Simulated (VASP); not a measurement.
# TiAu (P-6m2) in VASP: further runs

TiAu is run at these levels: r2SCAN; tasks: single point.

Program: VASP 6.6.1. These are calculated values, not measurements. Logs are shortened: lines on timing, memory, paths and dates and some standing lists are left out, and cuts for length are marked.

**1. The cell of the first run**

The structure is hexagonal, space group P-6m2 (No. 187). Conventional cell: a = 2.772 Å, b = 2.772 Å, c = 4.228 Å, α = 90.00°, β = 90.00°, γ = 120.00°. Within 3.5 Å of Ti (site symmetry -6m2) lie 6 Au at 2.65 Å and 6 Ti at 2.77 Å. Au (site symmetry -6m2) has 6 Ti at 2.65 Å and 6 Au at 2.77 Å within 3.5 Å.

**2. Single point, r2SCAN (14.07 Å³/atom)**

File POSCAR:

```
TiAu
1.0
    2.7723986633      0.0000000000      0.0000000000
   -1.3861993316      2.4009676718      0.0000000000
    0.0000000000      0.0000000000      4.2275758194
Ti Au
1 1
Direct
    0.0000000000      0.0000000000      0.0000000000
    0.3333333333      0.6666666667      0.5000000000
```

File INCAR.step1:

```
SYSTEM = TiAu
PREC = Accurate
ENCUT = 550
ISMEAR = -1
SIGMA = 0.05
LREAL = .False.
LASPH = .True.
NELM = 120
NBANDS = 18
GGA = PE
ALGO = Normal
EDIFF = 1E-5
LWAVE = .True.
LCHARG = .False.
GGA_COMPAT = .False.
```

File INCAR.step2:

```
SYSTEM = TiAu
PREC = Accurate
ENCUT = 550
EDIFF = 1E-6
ISMEAR = -1
SIGMA = 0.05
LREAL = .False.
LASPH = .True.
NELM = 120
ALGO = Normal
ISIF = 2
LWAVE = .False.
LCHARG = .True.
METAGGA = R2SCAN
LMIXTAU = .True.
LELF = .True.
LVHAR = .True.
NBANDS = 18
ISTART = 1
GGA_COMPAT = .False.
```

File KPOINTS:

```
Automatic mesh
0
Gamma
  13 13 7
  0 0 0
```

Potentials or basis: VASP PAW PBE potentials, release 64 (Ti_sv, Au).

On the command line:

```bash
$ cat potpaw_PBE.64/Ti_sv/POTCAR potpaw_PBE.64/Au/POTCAR > POTCAR
$ cp INCAR.step1 INCAR
$ mpirun -np 1 vasp_std > vasp.out
$ cp INCAR.step2 INCAR
$ mpirun -np 1 vasp_std > vasp.out
```

OUTCAR:

```text
SYSTEM = TiAu
   PREC = Accurate
   ENCUT = 550
   EDIFF = 1E-6
   ISMEAR = -1
   LREAL = .False.
   LASPH = .True.
   NELM = 120
   ISIF = 2
   METAGGA = R2SCAN
   ISTART = 1

 ion  position               nearest neighbor table
   1  0.000  0.000  0.000-   2 2.65   2 2.65   2 2.65   2 2.65   2 2.65   2 2.65
   2  0.333  0.667  0.500-   1 2.65   1 2.65   1 2.65   1 2.65   1 2.65   1 2.65

  LATTYP: Found a hexagonal cell.
 ALAT       =     2.7723986633
 C/A-ratio  =     1.5248801968

  Lattice vectors:

 A1 = (   2.7723986633,   0.0000000000,   0.0000000000)
 A2 = (  -1.3861993316,   2.4009676718,   0.0000000000)
 A3 = (   0.0000000000,   0.0000000000,   4.2275758194)

Analysis of symmetry for initial positions (statically):
=====================================================================
 Subroutine PRICEL returns:
 Original cell was already a primitive cell.

 Routine SETGRP: Setting up the symmetry group for a
 hexagonal supercell.

 Subroutine GETGRP returns: Found 12 space group operations
 (whereof 12 operations were pure point group operations)
 out of a pool of 24 trial point group operations.

The static configuration has the point symmetry D_3h.

Analysis of symmetry for dynamics (positions and initial velocities):
=====================================================================
 Subroutine PRICEL returns:
 Original cell was already a primitive cell.

 Routine SETGRP: Setting up the symmetry group for a
 hexagonal supercell.

 Subroutine GETGRP returns: Found 12 space group operations
 (whereof 12 operations were pure point group operations)
 out of a pool of 24 trial point group operations.

The dynamic configuration has the point symmetry D_3h.

 Subroutine INISYM returns: Found 12 space group operations
 (whereof 12 operations are pure point group operations),
 and found     1 'primitive' translations

----------------------------------------------------------------------------------------

                                     Primitive cell

  volume of cell :      28.1406

  direct lattice vectors                    reciprocal lattice vectors
     2.772398663  0.000000000  0.000000000     0.360698486  0.208249368  0.000000000
    -1.386199332  2.400967672  0.000000000     0.000000000  0.416498736  0.000000000
     0.000000000  0.000000000  4.227575819     0.000000000  0.000000000  0.236542180

  length of vectors
     2.772398663  2.772398663  4.227575819     0.416498736  0.416498736  0.236542180

  position of ions in fractional coordinates (direct lattice)
     0.000000000  0.000000000  0.000000000
     0.333333333  0.666666667  0.500000000

  ion indices of the primitive-cell ions
   primitive index   ion index
                 1           1
                 2           2

----------------------------------------------------------------------------------------

 KPOINTS: Automatic mesh

Automatic generation of k-mesh.
 Grid dimensions read from file:
 generate k-points for:   13   13    7

 Generating k-lattice:

  Cartesian coordinates                     Fractional coordinates (reciprocal lattice)
     0.027746037  0.016019182  0.000000000     0.076923077  0.000000000  0.000000000
     0.000000000  0.032038364  0.000000000     0.000000000  0.076923077  0.000000000
     0.000000000  0.000000000  0.033791740     0.000000000  0.000000000  0.142857143

  Length of vectors
     0.032038364  0.032038364  0.033791740

  Shift w.r.t. Gamma in fractional coordinates (k-lattice)
     0.000000000  0.000000000  0.000000000

 Subroutine IBZKPT returns following result:
 ===========================================

 Found     84 irreducible k-points:

 Following reciprocal coordinates:
            Coordinates               Weight
  0.000000  0.000000  0.000000      1.000000
  0.076923  0.000000  0.000000      6.000000
  0.153846  0.000000  0.000000      6.000000
  0.230769  0.000000  0.000000      6.000000
  0.307692  0.000000  0.000000      6.000000
  0.384615  0.000000  0.000000      6.000000
[... 16 lines left out ...]
  0.076923  0.000000  0.142857     12.000000
  0.153846  0.000000  0.142857     12.000000
 [... further k-points ...]
   k-points           NKPTS =     84   k-points in BZ     NKDIM =     84   number of bands    NBANDS=     18
   number of dos      NEDOS =    301   number of ions     NIONS =      2
   total plane-waves  NPLWV =  18432
   dimension x,y,z NGX =    24 NGY =   24 NGZ =   32
   dimension x,y,z NGXF=    48 NGYF=   48 NGZF=   64
   ions per type =               1   1
   NGX,Y,Z   is equivalent  to a cutoff of  14.39, 14.39, 12.58 a.u.
   NGXF,Y,Z  is equivalent  to a cutoff of  28.78, 28.78, 25.17 a.u.
 SYSTEM =  TiAu
   PREC   = accura    normal or accurate (medium, high low for compatibility)
   ISTART =      1    job   : 0-new  1-cont  2-samecut
   ICHARG =      0    charge: 1-file 2-atom 10-const
   ISPIN  =      1    spin polarized calculation?
   LNONCOLLINEAR =      F non collinear calculations
   LSORBIT =      F    spin-orbit coupling
   LASPH  =      T    aspherical Exc in radial PAW
   ENCUT  =  550.0 eV  40.42 Ry    6.36 a.u.   5.30  5.30  8.08*2*pi/ulx,y,z
   NELM   =    120;   NELMIN=  2; NELMDL=  0     # of ELM steps
   EDIFF  = 0.1E-05   stopping-criterion for ELM
   LREAL  =      F    real-space projection
[... 7 lines left out ...]
   TEBEG  =    0.0;   TEEND  =   0.0 temperature during run
   PSTRESS=    0.0 pullay stress
   NELECT =      23.0000    total number of electrons
   NUPDOWN=      -1.0000    fix difference up-down
   EMIN   =  10.00;   EMAX   =-10.00  energy-range for DOS
   EFERMI =   0.00;   METHOD = LEGACY
   ISMEAR =    -1;   SIGMA  =   0.05  broadening in eV -4-tet -1-fermi 0-gaus
   EFERMI_NEDOS =   21; number of points for ismear=-14 and -15
   IALGO  =     38    algorithm
   IMIX   =      4    mixing-type and parameters
     AMIX     =   0.40;   BMIX     =  1.00
     AMIX_MAG =   1.60;   BMIX_MAG =  1.00
  volume/ion in A,a.u.               =      14.07        94.95
  Fermi-wavevector in a.u.,A,eV,Ry     =   1.530640  2.892490 31.876517  2.342858
  Thomas-Fermi vector in A             =   2.638095
   LORBIT       =      0    0 simple, 1 ext, 2 COOP (PROOUT), +10 PAW based schemes
   METAGGA = R2SCAN    functional components
   LHFCALC =     F    Hartree Fock is set to
   AEXX    =    0.0000 exact exchange contribution
   IVDW    =     0    specifies the selected vdW correction
   LEPSILON=     F    determine dielectric tensor
   LRPA    =     F    only Hartree local field effects (RPA)
 non-spin polarized calculation
  energy-cutoff  :      550.00
  volume of cell :       28.14
 maximum number of plane-waves:       834
 NGX is ok and might be reduce to    24
   NGX = 11   NGY = 11   NGZ = 17

 number of electron      22.9999999 magnetization

 Free energy of the ion-electron system (eV)
  ---------------------------------------------------
  ext. energy  EPLUGINS =         0.00000000
  ---------------------------------------------------
  free energy    TOTEN  =       -63.12023603 eV

  energy without entropy =      -63.09624298  energy(sigma->0) =      -63.10823950

 E-fermi :  12.1442     XC(G=0): -14.3373

 val. band max:       12.1426778062   @ k =   0.0769   0.0000   0.2857
 cond. band min:      12.1495101094   @ k =   0.1538   0.1538   0.4286
 fundamental gap:      0.0068323032
 Fermi energy:        12.1442055568

 k-point     1 :       0.0000    0.0000    0.0000
  band No.  band energies     occupation
      1     -46.8040      2.00000
      2     -22.2102      2.00000
      3     -21.5452      2.00000
      4     -21.5452      2.00000
      5       1.2310      2.00000
      6       4.1846      2.00000
[... 10 lines left out ...]
     17      21.2230      0.00000
     18      27.0097      0.00000

 k-point     2 :       0.0769    0.0000    0.0000
  band No.  band energies     occupation
      1     -46.7953      2.00000
      2     -22.2032      2.00000
      3     -21.5965      2.00000
      4     -21.5563      2.00000
      5       1.4595      2.00000
      6       4.2847      2.00000
[... 10 lines left out ...]
     17      21.2005      0.00000
     18      27.2420      0.00000

 k-point     3 :       0.1538    0.0000    0.0000
  band No.  band energies     occupation
      1     -46.7712      2.00000
      2     -22.1840      2.00000
      3     -21.7372      2.00000
      4     -21.5867      2.00000
      5       2.1033      2.00000
      6       4.5387      2.00000
[... 10 lines left out ...]
     17      21.1313      0.00000
     18      26.9935      0.00000

 k-point     4 :       0.2308    0.0000    0.0000
  band No.  band energies     occupation
      1     -46.7370      2.00000
      2     -22.1566      2.00000
      3     -21.9321      2.00000
      4     -21.6294      2.00000
      5       2.9593      2.00000
      6       4.7816      2.00000
[... 10 lines left out ...]
     17      21.0341      0.00000
     18      24.6393      0.00000

 k-point     5 :       0.3077    0.0000    0.0000
  band No.  band energies     occupation
      1     -46.7005      2.00000
      2     -22.1348      2.00000
      3     -22.1274      2.00000
      4     -21.6743      2.00000
      5       3.4344      2.00000
      6       5.0847      2.00000
[... 10 lines left out ...]
     17      20.9696      0.00000
     18      21.8229      0.00000

 k-point     6 :       0.3846    0.0000    0.0000
  band No.  band energies     occupation
      1     -46.6699      2.00000
      2     -22.2998      2.00000
      3     -22.1029      2.00000
      4     -21.7113      2.00000
      5       3.3814      2.00000
      6       4.7882      2.00000
[... 307 lines left out ...]
 k-point    21 :       0.3077    0.3077    0.0000
  band No.  band energies     occupation
      1     -46.6327      2.00000
      2     -22.2009      2.00000
      3     -22.0727      2.00000
      4     -22.0686      2.00000
      5       4.7287      2.00000
      6       5.1221      2.00000
[... 10 lines left out ...]
     17      18.8776      0.00000
     18      24.2056      0.00000

 k-point    22 :       0.0000    0.0000    0.1429
  band No.  band energies     occupation
      1     -46.8033      2.00000
      2     -22.2185      2.00000
      3     -21.5454      2.00000
      4     -21.5454      2.00000
      5       1.3848      2.00000
      6       4.3195      2.00000
[... 10 lines left out ...]
     17      22.1795      0.00000
     18      26.7120      0.00000

 k-point    23 :       0.0769    0.0000    0.1429
  band No.  band energies     occupation
      1     -46.7947      2.00000
      2     -22.2111      2.00000
      3     -21.5965      2.00000
      4     -21.5564      2.00000
      5       1.6107      2.00000
      6       4.4135      2.00000
[... 10 lines left out ...]
     17      22.1860      0.00000
     18      26.9666      0.00000

 k-point    24 :       0.1538    0.0000    0.1429
  band No.  band energies     occupation
      1     -46.7707      2.00000
      2     -22.1903      2.00000
      3     -21.7367      2.00000
      4     -21.5870      2.00000
      5       2.2434      2.00000
      6       4.6489      2.00000
[... 10 lines left out ...]
     17      22.2166      0.00000
     18      26.9518      0.00000

 [... further k-points ...]
[... 5 lines left out ...]
  --------------------------------------------------------------------------------------
  -------------------------------------------------------------------------------------
  Total        7.1380490      7.1380490      9.2794623      0.0000000      0.0000000     -0.0000000
  in kB      406.4028143    406.4028142    528.3235838      0.0000000      0.0000000     -0.0000000
  external PRESSURE =     447.0430708 kB  Pullay stress =       0.0000000 kB

 VOLUME and BASIS-vectors are now :
 -----------------------------------------------------------------------------
  energy-cutoff  :      550.00
  volume of cell :       28.14
      direct lattice vectors                 reciprocal lattice vectors
     2.772398663  0.000000000  0.000000000     0.360698486  0.208249368  0.000000000
    -1.386199332  2.400967672  0.000000000     0.000000000  0.416498736  0.000000000
     0.000000000  0.000000000  4.227575819     0.000000000  0.000000000  0.236542180

 POSITION                                       TOTAL-FORCE (eV/Angst)
 -----------------------------------------------------------------------------------
      0.00000      0.00000      0.00000         0.000000      0.000000      0.000000
     -0.00000      1.60065      2.11379        -0.000000      0.000000      0.000000
 -----------------------------------------------------------------------------------
    total drift:                                0.000000     -0.000000     -0.000000

  FREE ENERGIE OF THE ION-ELECTRON SYSTEM (eV)
  ---------------------------------------------------
  free  energy   TOTEN  =       -63.1202360266 eV

  energy  without entropy=      -63.0962429777  energy(sigma->0) =      -63.10823950
```

Wall time 4.6 min (1 thread of Intel Xeon 8259CL, shared host); peak memory 0.19 GiB.

What came out:

* Free energy: -63.1202 eV
* Pressure: 44.7 GPa
* Band gap on the k mesh: zero (an odd number of electrons rules out a gap without spin polarisation)

Stress tensor (GPa, compression positive):
```
40.64  0.00  0.00
 0.00 40.64  0.00
 0.00  0.00 52.83
```

Caveat: the cell stands under pressure; the PAW data sets were made with another functional, which shifts forces and pressure a little; spin-orbit coupling is left out, which moves the levels of the heavy elements.

**3. Single point, r2SCAN (15.13 Å³/atom)**

This run uses another cell than the first one, of 15.13 Å³/atom.

File POSCAR:

```
TiAu
1.0
    2.8400446563      0.0000000000      0.0000000000
   -1.4200223282      2.4595508202      0.0000000000
    0.0000000000      0.0000000000      4.3307278545
Ti Au
1 1
Direct
    0.0000000000      0.0000000000      0.0000000000
    0.3333333333      0.6666666667      0.5000000000
```

File INCAR.step1:

```
SYSTEM = TiAu
  PREC = Accurate
  ENCUT = 550
  ISMEAR = -1
  SIGMA = 0.05
  LREAL = .False.
  LASPH = .True.
  NELM = 120
  NBANDS = 18
  GGA = PE
  ALGO = Normal
  EDIFF = 1E-5
  LWAVE = .True.
  LCHARG = .False.
  GGA_COMPAT = .False.
```

File INCAR.step2:

```
SYSTEM = TiAu
  PREC = Accurate
  ENCUT = 550
  EDIFF = 1E-6
  ISMEAR = -1
  SIGMA = 0.05
  LREAL = .False.
  LASPH = .True.
  NELM = 120
  ALGO = Normal
  ISIF = 2
  LWAVE = .False.
  LCHARG = .False.
  METAGGA = R2SCAN
  LMIXTAU = .True.
  NBANDS = 18
  ISTART = 1
  GGA_COMPAT = .False.
```

File KPOINTS:

```
regular mesh
0
Gamma
  13 13 7
  0 0 0
```

Potentials or basis: VASP PAW PBE potentials, release 64 (Ti_sv, Au).

On the command line:

```bash
$ cat potpaw_PBE.64/Ti_sv/POTCAR potpaw_PBE.64/Au/POTCAR > POTCAR
$ cp INCAR.step1 INCAR
$ mpirun -np 1 vasp_std > vasp.out
$ cp INCAR.step2 INCAR
$ mpirun -np 1 vasp_std > vasp.out
```

OUTCAR:

```text
SYSTEM = TiAu
   PREC = Accurate
   ENCUT = 550
   EDIFF = 1E-6
   ISMEAR = -1
   LREAL = .False.
   LASPH = .True.
   NELM = 120
   ISIF = 2
   METAGGA = R2SCAN
   ISTART = 1

 ion  position               nearest neighbor table
   1  0.000  0.000  0.000-   2 2.72   2 2.72   2 2.72   2 2.72   2 2.72   2 2.72
   2  0.333  0.667  0.500-   1 2.72   1 2.72   1 2.72   1 2.72   1 2.72   1 2.72

  LATTYP: Found a hexagonal cell.
 ALAT       =     2.8400446563
 C/A-ratio  =     1.5248801968

  Lattice vectors:
[... 691 lines left out ...]

------------------------ aborting loop because EDIFF is reached ----------------------------------------

  FORCE on cell =-STRESS in cart. coord.  units (eV):
  Direction    XX          YY          ZZ          XY          YZ          ZX
  --------------------------------------------------------------------------------------
  -------------------------------------------------------------------------------------
  Total        4.2266223      4.2266223      5.2621966     -0.0000000      0.0000000     -0.0000000
  in kB      223.8526110    223.8526110    278.6992443     -0.0000000      0.0000000     -0.0000000
  external PRESSURE =     242.1348221 kB  Pullay stress =       0.0000000 kB

 VOLUME and BASIS-vectors are now :
 -----------------------------------------------------------------------------
  energy-cutoff  :      550.00
  volume of cell :       30.25
      direct lattice vectors                 reciprocal lattice vectors
     2.840044656  0.000000000  0.000000000     0.352107140  0.203289152  0.000000000
    -1.420022328  2.459550820  0.000000000     0.000000000  0.406578304  0.000000000
     0.000000000  0.000000000  4.330727855     0.000000000  0.000000000  0.230908068

 POSITION                                       TOTAL-FORCE (eV/Angst)
 -----------------------------------------------------------------------------------
      0.00000      0.00000      0.00000         0.000000      0.000000      0.000000
     -0.00000      1.63970      2.16536        -0.000000      0.000000      0.000000
 -----------------------------------------------------------------------------------
    total drift:                                0.000000     -0.000000     -0.000000

  FREE ENERGIE OF THE ION-ELECTRON SYSTEM (eV)
  ---------------------------------------------------
  free  energy   TOTEN  =       -63.5668108816 eV

  energy  without entropy=      -63.5420594033  energy(sigma->0) =      -63.55443514
```

OUTCAR.step1:

```text
SYSTEM = TiAu
   PREC = Accurate
   ENCUT = 550
   ISMEAR = -1
   LREAL = .False.
   LASPH = .True.
[... 726 lines left out ...]
      0.00000      0.00000      0.00000        -0.000000      0.000000      0.000000
     -0.00000      1.63970      2.16536         0.000000      0.000000      0.000000
 -----------------------------------------------------------------------------------
    total drift:                                0.000000     -0.000000     -0.000000

  FREE ENERGIE OF THE ION-ELECTRON SYSTEM (eV)
  ---------------------------------------------------
  free  energy   TOTEN  =       -11.0499389353 eV

  energy  without entropy=      -11.0232947850  energy(sigma->0) =      -11.03661686
```

OSZICAR.step1:

```text
N       E                     dE             d eps       ncg     rms          rms(c)
DAV:   1     0.202882398621E+03    0.20288E+03   -0.12115E+04  3024   0.150E+03
DAV:   2    -0.175634326066E+01   -0.20464E+03   -0.19881E+03  3158   0.387E+02
DAV:   3    -0.122594511329E+02   -0.10503E+02   -0.10367E+02  3902   0.871E+01
DAV:   4    -0.125685674795E+02   -0.30912E+00   -0.30777E+00  3608   0.130E+01
DAV:   5    -0.125769277081E+02   -0.83602E-02   -0.83579E-02  3584   0.201E+00    0.138E+01
DAV:   6    -0.112597682615E+02    0.13172E+01   -0.63956E+00  3226   0.197E+01    0.836E+00
DAV:   7    -0.111346472969E+02    0.12512E+00   -0.18815E+00  3446   0.120E+01    0.328E+00
DAV:   8    -0.110525476334E+02    0.82100E-01   -0.49690E-01  3360   0.561E+00    0.249E+00
DAV:   9    -0.110500637184E+02    0.24839E-02   -0.28650E-02  3296   0.156E+00    0.282E-01
DAV:  10    -0.110498534500E+02    0.21027E-03   -0.18032E-03  3528   0.345E-01    0.760E-02
DAV:  11    -0.110499227831E+02   -0.69333E-04   -0.86372E-05  4084   0.746E-02    0.416E-02
DAV:  12    -0.110499387070E+02   -0.15924E-04   -0.55027E-05  3244   0.635E-02    0.146E-02
DAV:  13    -0.110499389353E+02   -0.22833E-06   -0.50902E-06  1838   0.207E-02
   1 F= -.11049939E+02 E0= -.11036617E+02  d E =-.266442E-01
```

It took 4.1 min on 1 thread of Intel Xeon 8259CL, shared host; peak memory 0.2 GiB.

What came out:

| Quantity | Value |
| --- | --- |
| Free energy | -63.5668 eV |
| Pressure | 24.2 GPa |
| Band gap on the k mesh | zero (an odd number of electrons rules out a gap without spin polarisation) |

Stress tensor (GPa, compression positive):
```
22.39  0.00  0.00
 0.00 22.39  0.00
 0.00  0.00 27.87
```

Caveat: the cell stands under pressure; the PAW data sets were made with another functional, which shifts forces and pressure a little; spin-orbit coupling is left out, which moves the levels of the heavy elements.

[end of part 1 of 2]
